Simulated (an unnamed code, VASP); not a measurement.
**LuAs: VASP beside the unnamed code**

Aim: how closely do two programs agree when they are given the same cell, functional and k mesh? The cell is taken from a series of runs on this material, whose earlier steps may have relaxed, scaled, displaced or heated it; both programs get it as it stands.

Main program and level: unnamed code; plane waves, with VASP 6.6.1 beside it; PBEsol.

## 1. Set-up

It takes space group Fm-3m (No. 225, cubic). Conventional cell: a = 5.553 Å, b = 5.553 Å, c = 5.553 Å, α = 90.00°, β = 90.00°, γ = 90.00°. Nearest to Lu lie 6 As at 2.78 Å. Nearest to As lie 6 Lu at 2.78 Å. Farther neighbours are not listed.

## 2. VASP: zone-centre phonons, PBEsol

Second derivatives magnify differences that forces hide, and they need a tight electronic threshold.

Lines of VASP's logs that name or quote its potential files are left out.

Contents of INCAR:

```
SYSTEM = LuAs
PREC = Accurate
ENCUT = 500
EDIFF = 1E-08
NELM = 120
ISMEAR = 1
SIGMA = 0.2
LREAL = .FALSE.
ALGO = Normal
GGA = PS
NBANDS = 13
LORBIT = 11
LWAVE = .FALSE.
LCHARG = .FALSE.
ISIF = 2
IBRION = 8
LASPH = .TRUE.
GGA_COMPAT = .FALSE.
KPAR = 2
```

Contents of POSCAR:

```
LuAs
1.0
    0.0000000000      2.7763734323      2.7763734323
    2.7763734323      0.0000000000      2.7763734323
    2.7763734323      2.7763734323      0.0000000000
Lu As
1 1
Direct
    0.5000000000      0.5000000000      0.5000000000
    0.0000000000      0.0000000000      0.0000000000
```

Contents of KPOINTS:

```
Automatic mesh
0
Gamma
12 12 12
0 0 0
```

Potentials, in the order of the species: Lu_3 and As (PBE family, release 64).

On the command line:

```bash
mpirun -np 2 vasp_std
```

Numbers of over 12 decimals in the logs are rounded to 6 here.

The log of the run:

```text
[banner, memory and clock lines left out]
running    2 mpi-ranks, on    1 nodes
 distrk:  each k-point on    1 cores,    2 groups
 distr:  one band on    1 cores,    1 groups

 POSCAR found type information on POSCAR LuAs
 POSCAR found :  2 types and       2 ions
|                                                                             |
|               ----> ADVICE to this user running VASP <----                  |
|                                                                             |
|     You enforced a specific xc type in the INCAR file but a different       |
|     [... a line on the potential file left out ...]
|     I HOPE YOU KNOW WHAT YOU ARE DOING!                                     |
|                                                                             |

 LDA part: xc-table for (Slater+PW92), standard interpolation
 POSCAR, INCAR and KPOINTS ok, starting setup
 FFT: planning ... GRIDC
 FFT: planning ... GRID_SOFT
 FFT: planning ... GRID
 WAVECAR not read
 entering main loop
       N       E                     dE             d eps       ncg     rms          rms(c)
DAV:   1     0.311634076944E+02    0.31163E+02   -0.63530E+03  2808   0.113E+03
DAV:   2    -0.116583701658E+02   -0.42822E+02   -0.39984E+02  3180   0.402E+02
DAV:   3    -0.132005368502E+02   -0.15422E+01   -0.15276E+01  2621   0.484E+01
DAV:   4    -0.132106284437E+02   -0.10092E-01   -0.95286E-02  3094   0.245E+00
DAV:   5    -0.132106992597E+02   -0.70816E-04   -0.70809E-04  2466   0.171E-01    0.247E+01
DAV:   6    -0.129614115321E+02    0.24929E+00   -0.48315E-01  3146   0.896E+00    0.154E+01
DAV:   7    -0.129727044324E+02   -0.11293E-01   -0.21510E-01  3123   0.704E+00    0.193E+00
DAV:   8    -0.129629312526E+02    0.97732E-02   -0.41880E-02  3198   0.247E+00    0.129E-01
DAV:   9    -0.129630295872E+02   -0.98335E-04   -0.12694E-03  2742   0.277E-01    0.636E-02
DAV:  10    -0.129630303993E+02   -0.81212E-06   -0.38269E-05  3035   0.478E-02    0.340E-02
DAV:  11    -0.129630295192E+02    0.88012E-06   -0.10468E-05  3179   0.423E-02    0.156E-02
DAV:  12    -0.129630289789E+02    0.54023E-06   -0.91150E-07  3126   0.161E-02    0.231E-03
DAV:  13    -0.129630289509E+02    0.27998E-07   -0.91993E-08  2593   0.320E-03    0.395E-04
DAV:  14    -0.129630289579E+02   -0.69653E-08   -0.16618E-09  1031   0.644E-04
   1 F= -.12963029E+02 E0= -.12963280E+02  d E =0.754330E-03
 Linear response reoptimize wavefunctions to high precision
DAV:   1    -0.129630289529E+02    0.50358E-08   -0.28102E-10  1541   0.496E-04
DAV:   2    -0.129630289529E+02   -0.11823E-10   -0.12939E-10  1061   0.269E-04
 Linear response DOF=           2
 Linear response progress:
  Degree of freedom:   1/  2
       N       E                     dE             d eps       ncg     rms          rms(c)
RMM:   1    -0.286718190183E+00   -0.28672E+00   -0.30435E+02  4262   0.992E+02
RMM:   2    -0.975958981632E-01    0.18912E+00   -0.24873E-01 10730   0.391E+00    0.222E-01
RMM:   3    -0.982816990215E-01   -0.68580E-03   -0.79211E-03  9219   0.113E+00    0.832E-02
RMM:   4    -0.982810189825E-01    0.68004E-06   -0.18117E-03 10501   0.314E-01    0.255E-02
RMM:   5    -0.982911051423E-01   -0.10086E-04   -0.12466E-04 10253   0.808E-02    0.898E-03
RMM:   6    -0.983079387152E-01   -0.16834E-04   -0.20370E-05 10906   0.203E-02    0.234E-03
RMM:   7    -0.983101623385E-01   -0.22236E-05   -0.28360E-06 10169   0.109E-02    0.568E-04
RMM:   8    -0.983103360453E-01   -0.17371E-06   -0.56564E-07 10757   0.222E-03    0.272E-04
RMM:   9    -0.983103822153E-01   -0.46170E-07   -0.11915E-07 10176   0.112E-03    0.440E-05
RMM:  10    -0.983104710571E-01   -0.88842E-07   -0.49710E-08 10714   0.276E-04    0.280E-05
RMM:  11    -0.983105686462E-01   -0.97589E-07   -0.15131E-08 10632   0.112E-04    0.454E-06
RMM:  12    -0.983105680907E-01    0.55552E-09   -0.25291E-09 10743   0.460E-05    0.672E-06
 first order change of Fermi-energy   0.16413E-03
 force on displaced ion       1 direction 1 :  -6.679   0.000   0.000
 Linear response progress:
  Degree of freedom:   2/  2
       N       E                     dE             d eps       ncg     rms          rms(c)
RMM:   1    -0.530097858768E-01   -0.53010E-01   -0.44170E-02  7899   0.129E+01
RMM:   2    -0.456047319248E-01    0.74051E-02   -0.77379E-03  8124   0.101E+00    0.164E-01
RMM:   3    -0.461590429421E-01   -0.55431E-03   -0.15256E-03  9002   0.288E-01    0.997E-02
RMM:   4    -0.467036124642E-01   -0.54457E-03   -0.15081E-04  8776   0.113E-01    0.139E-02
RMM:   5    -0.467423536811E-01   -0.38741E-04   -0.12255E-05  8645   0.389E-02    0.658E-03
RMM:   6    -0.467431519497E-01   -0.79827E-06   -0.16607E-06  8554   0.189E-02    0.172E-03
RMM:   7    -0.467444723904E-01   -0.13204E-05   -0.22816E-07  8554   0.712E-03    0.602E-04
RMM:   8    -0.467408600125E-01    0.36124E-05   -0.34901E-08  9395   0.135E-03    0.202E-04
RMM:   9    -0.467409622181E-01   -0.10221E-06   -0.26555E-09  9248   0.372E-04    0.322E-05
RMM:  10    -0.467410181157E-01   -0.55898E-07   -0.11737E-09  9457   0.126E-04    0.173E-05
RMM:  11    -0.467409502516E-01    0.67864E-07    0.82119E-12  9258   0.384E-05    0.359E-06
RMM:  12    -0.467409479595E-01    0.22921E-08   -0.15752E-10  9577   0.178E-05    0.897E-07
 first order change of Fermi-energy   0.15947E-03
 force on displaced ion       2 direction 1 :  -6.684   0.000   0.000
 Linear response finished
```

From OUTCAR (step 2):

```text
ion  position               nearest neighbor table
   1  0.500  0.500  0.500-   2 2.78   2 2.78   2 2.78   2 2.78   2 2.78   2 2.78
   2  0.000  0.000  0.000-   1 2.78   1 2.78   1 2.78   1 2.78   1 2.78   1 2.78

  LATTYP: Found a face centered cubic cell.
 ALAT       =     5.5527468646

 Subroutine GETGRP returns: Found 48 space group operations
 (whereof 48 operations were pure point group operations)

The static configuration has the point symmetry O_h .

 Found     72 irreducible k-points:

   k-points           NKPTS =     72   k-points in BZ     NKDIM =     72   number of bands    NBANDS=     13

   dimension x,y,z NGX =    30 NGY =   30 NGZ =   30
   dimension x,y,z NGXF=    60 NGYF=   60 NGZF=   60

   ENCUT  =  500.0 eV  36.75 Ry    6.06 a.u.   7.16  7.16  7.16*2*pi/ulx,y,z

   NELECT =      14.0000    total number of electrons

 k-points in reciprocal lattice and weights: Automatic mesh
   0.00000000  0.00000000  0.00000000       0.001
   0.08333333  0.00000000  0.00000000       0.005
   0.16666667  0.00000000  0.00000000       0.005
   0.25000000  0.00000000  0.00000000       0.005
   0.33333333  0.00000000  0.00000000       0.005
   0.41666667  0.00000000  0.00000000       0.005
   0.50000000  0.00000000  0.00000000       0.002
   0.08333333  0.08333333  0.00000000       0.003
   0.16666667  0.08333333  0.00000000       0.014
[...]
-0.33333333  0.50000000  0.16666667       0.007
  -0.25000000  0.50000000  0.25000000       0.003

 average (electrostatic) potential at core
       1 -30.4222       2 -49.0058

  Total        0.9165181      0.9165181      0.9165181      0.0000000      0.0000000      0.0000000
  in kB       34.3074159     34.3074159     34.3074159      0.0000000      0.0000000      0.0000000
  external PRESSURE =      34.3074159 kB  Pullay stress =       0.0000000 kB

  energy-cutoff  :      500.00
  volume of cell :       42.80
      direct lattice vectors                 reciprocal lattice vectors
     0.000000000  2.776373432  2.776373432    -0.180091048  0.180091048  0.180091048
     2.776373432  0.000000000  2.776373432     0.180091048 -0.180091048  0.180091048
     2.776373432  2.776373432  0.000000000     0.180091048  0.180091048 -0.180091048

 POSITION                                       TOTAL-FORCE (eV/Angst)
 -----------------------------------------------------------------------------------
      2.77637      2.77637      2.77637        -0.000000      0.000000      0.000000
      0.00000      0.00000      0.00000         0.000000     -0.000000     -0.000000
 -----------------------------------------------------------------------------------
    total drift:                                0.000000     -0.000000      0.000000

 Eigenvectors and eigenvalues of the dynamical matrix
 ----------------------------------------------------

   1 f  =    5.579625 THz    35.057820 2PiTHz  186.116266 cm-1    23.075466 meV
             X         Y         Z           dx          dy          dz
      2.776373  2.776373  2.776373     0.547439    0.000000   -0.000000
      0.000000  0.000000  0.000000    -0.836846    0.000000   -0.000000

   2 f  =    5.579625 THz    35.057820 2PiTHz  186.116266 cm-1    23.075466 meV
             X         Y         Z           dx          dy          dz
      2.776373  2.776373  2.776373     0.000000    0.547439   -0.000000
      0.000000  0.000000  0.000000     0.000000   -0.836846   -0.000000

   3 f  =    5.579625 THz    35.057820 2PiTHz  186.116266 cm-1    23.075466 meV
             X         Y         Z           dx          dy          dz
      2.776373  2.776373  2.776373     0.000000    0.000000   -0.547439
      0.000000  0.000000  0.000000     0.000000    0.000000    0.836846

   4 f/i=    0.000803 THz     0.005044 2PiTHz    0.026776 cm-1     0.003320 meV
             X         Y         Z           dx          dy          dz
      2.776373  2.776373  2.776373    -0.369783   -0.051495   -0.748946
      0.000000  0.000000  0.000000    -0.241900   -0.033687   -0.489937

   5 f/i=    0.000803 THz     0.005044 2PiTHz    0.026776 cm-1     0.003320 meV
             X         Y         Z           dx          dy          dz
      2.776373  2.776373  2.776373     0.470895   -0.666117   -0.186698
      0.000000  0.000000  0.000000     0.308045   -0.435753   -0.122132

   6 f/i=    0.000803 THz     0.005044 2PiTHz    0.026776 cm-1     0.003320 meV
             X         Y         Z           dx          dy          dz
      2.776373  2.776373  2.776373     0.584662    0.503932   -0.323318
      0.000000  0.000000  0.000000     0.382468    0.329657   -0.211505

 ELASTIC MODULI CONTR FROM IONIC RELAXATION (kBar)
 Direction    XX          YY          ZZ          XY          YZ          ZX
 --------------------------------------------------------------------------------
 XX           0.0000      0.0000      0.0000      0.0000      0.0000      0.0000
 YY           0.0000      0.0000      0.0000      0.0000      0.0000      0.0000
 ZZ           0.0000      0.0000      0.0000      0.0000      0.0000      0.0000
 XY           0.0000      0.0000      0.0000      0.0000      0.0000      0.0000
 YZ           0.0000      0.0000      0.0000      0.0000      0.0000      0.0000
 ZX           0.0000      0.0000      0.0000      0.0000      0.0000      0.0000
 --------------------------------------------------------------------------------
```

The data set Lu_3 holds the 4f electrons frozen in the core, so no f bands or f moments appear.

(Continued in part 2 of 2.)

[Lines on the potential files, build, host, timing and source positions are cut from VASP's logs without a mark.]

[Logs are printed without paths, hosts, clocks, repeated set-up lines and the standing remarks that a program may print on its own settings, such as how far it seeks lower states.]

[Hosts, paths, dates, database ids (printed as entryN), source tags and the programs' standing remarks are cut or masked in the printed files.]

[VASP runs that did not converge can be left out without a line of their own.]
